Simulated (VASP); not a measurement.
# CdTe: convergence, optical spectrum of independent particles

CdTe, F-43m (no. 216), 2 atoms in the cell. PBE, independent-particle dielectric function; PAW potentials Te_GW, Cd_GW (PBE set). VASP 6.6.1.

Wanted: ε at zero frequency, electronic within 1 %; spectrum (imaginary part of ε) within 10 %.

POSCAR:
```
CdTe
1.0
    0.0000000000      3.2050000000      3.2050000000
    3.2050000000      0.0000000000      3.2050000000
    3.2050000000      3.2050000000      0.0000000000
Te Cd
1 1
Direct
    0.7500000000      0.7500000000      0.7500000000
    0.0000000000      0.0000000000      0.0000000000
```

The series start from Bands in all (NBANDS): 19; Plane-wave cutoff (eV): 230; Energy points: 2000; k mesh: 7 × 7 × 7; Precision mode: Accurate; Electronic algorithm: Normal. Each series keeps the choices made before it, and each single choice may use up half of a tolerance.

## Bands in all (NBANDS)

| Bands in all (NBANDS) | ε at zero frequency, electronic | Spectrum (imaginary part of ε), largest deviation against the largest value | Time (s) |
|---|---|---|---|
| 12 | 10.39 | 8.6 % | 4.7 |
| 15 | 10.82 | 1.4 % | 4.9 |
| 19 | 10.92 | 0.45 % | 4.9 |
| 25 | 10.97 | 0.37 % | 5.1 |
| 33 | 11 | 0.26 % | 5.2 |
| 49 (reference) | 11.05 | 0 % | 5.4 |

## Plane-wave cutoff (eV)

| Plane-wave cutoff (eV) | ε at zero frequency, electronic | Spectrum (imaginary part of ε), largest deviation against the largest value | Time (s) |
|---|---|---|---|
| 120 | 318.9 | 1121 % | 4.2 |
| 150 | 13.25 | 48 % | 4.7 |
| 180 | 11.43 | 10 % | 5.4 |
| 230 | 11 | 1.1 % | 5.2 |
| 270 (reference) | 11.03 | 0 % | 5.9 |

## Energy points

| Energy points | ε at zero frequency, electronic | Spectrum (imaginary part of ε), largest deviation against the largest value | Time (s) |
|---|---|---|---|
| default | 11 | 1.5 % | 5.3 |
| 2000 | 11 | 0.18 % | 5.2 |
| 4000 (reference) | 11 | 0 % | 5.8 |

## k mesh

| k mesh | ε at zero frequency, electronic | Spectrum (imaginary part of ε), largest deviation against the largest value | Time (s) |
|---|---|---|---|
| 3 × 3 × 3 | 41.05 | 570 % | 4.7 |
| 4 × 4 × 4 | 22.49 | 240 % | 4.7 |
| 6 × 6 × 6 | 12.54 | 69 % | 5.0 |
| 7 × 7 × 7 | 11 | 43 % | 5.3 |
| 9 × 9 × 9 | 9.697 | 27 % | 5.7 |
| 12 × 12 × 12 | 9.121 | 18 % | 7.0 |
| 15 × 15 × 15 | 8.961 | 12 % | 8.7 |
| 18 × 18 × 18 | 8.908 | 7.9 % | 11 |
| 23 × 23 × 23 | 8.882 | 4.7 % | 17 |
| 30 × 30 × 30 (reference) | 8.875 | 0 % | 30 |

## Precision mode

| Precision mode | ε at zero frequency, electronic | Spectrum (imaginary part of ε), largest deviation against the largest value | Time (s) |
|---|---|---|---|
| Accurate | 8.882 | 0 % | 17 |
| Normal | 8.881 | 0.0059 % | 15 |
| Single | 8.881 | 0.029 % | 16 |

## Electronic algorithm

| Electronic algorithm | ε at zero frequency, electronic | Spectrum (imaginary part of ε), largest deviation against the largest value | Time (s) |
|---|---|---|---|
| Normal | 8.882 | 0 % | 17 |
| Fast | 8.881 | 0.13 % | 21 |

## Question

The rows run from the loosest to the tightest (no order: precision mode, electronic algorithm). For each series: choose the loosest value from which every tighter one stays within half of the tolerance; where there is no order, keep the first row unless others stay within half of the tolerance and are at least 30 % faster, and then take the fastest.

## Answer

- Bands in all (NBANDS): 33
- Plane-wave cutoff (eV): 230
- Energy points: default
- k mesh: 23 × 23 × 23
- Precision mode: Accurate
- Electronic algorithm: Normal

## All choices together

| Input | ε at zero frequency, electronic | Spectrum (imaginary part of ε), largest deviation against the largest value | Time (s) |
|---|---|---|---|
| all settings of the optics step left to the defaults, ground-state mesh (naive) | 10.74 | 27 % | 4.6 |
| chosen settings | 8.882 | 4.7 % | 17 |
| reference settings throughout | 8.929 | 0 % | 49 |

The tolerance is met.

## The input

INCAR.step1:
```
SYSTEM = CdTe
  EDIFF = 1E-7
  ENCUT = 230
  GGA = PE
  ISMEAR = 0
  KPAR = 4
  LASPH = .True.
  LCHARG = .True.
  LWAVE = .False.
  PREC = Accurate
  SIGMA = 0.02
```

INCAR.step2:
```
SYSTEM = CdTe
  ALGO = Normal
  CSHIFT = 0.1
  EDIFF = 1E-6
  ENCUT = 230
  GGA = PE
  ICHARG = 11
  ISMEAR = 0
  KPAR = 4
  LASPH = .True.
  LCHARG = .False.
  LOPTICS = .True.
  LWAVE = .False.
  NBANDS = 33
  PREC = Accurate
  SIGMA = 0.05
```

KPOINTS.step1:
```
k-points
0
Gamma
  7 7 7
```

KPOINTS.step2:
```
Automatic mesh
0
Gamma
  23 23 23
  0 0 0
```

Commands (each step's output is kept before the next begins):
```
cat potpaw_PBE.64/Te_GW/POTCAR potpaw_PBE.64/Cd_GW/POTCAR > POTCAR
cp INCAR.step1 INCAR
cp KPOINTS.step1 KPOINTS
mpirun -np 4 vasp_std > vasp.out
cp INCAR.step2 INCAR
cp KPOINTS.step2 KPOINTS
mpirun -np 4 vasp_std > vasp.out
```

Limits: Spin-orbit coupling is left out, which can matter with atoms this heavy; the pull between electron and hole is left out; the functional's gap is too small, so the onset lies too low.

The chosen input took VASP 6.6.1 17 s on 4 cores (Intel Xeon 6975P-C (Granite Rapids)), a shared host.

## An input that fails: one empty band

It runs to its end, but against the starting run it is off by 22 % in the ε at zero frequency, electronic, 52 % in the spectrum (imaginary part of ε).

Changed tags against the starting input:
```
(step 2)
- NBANDS = 19
+ NBANDS = 10
```
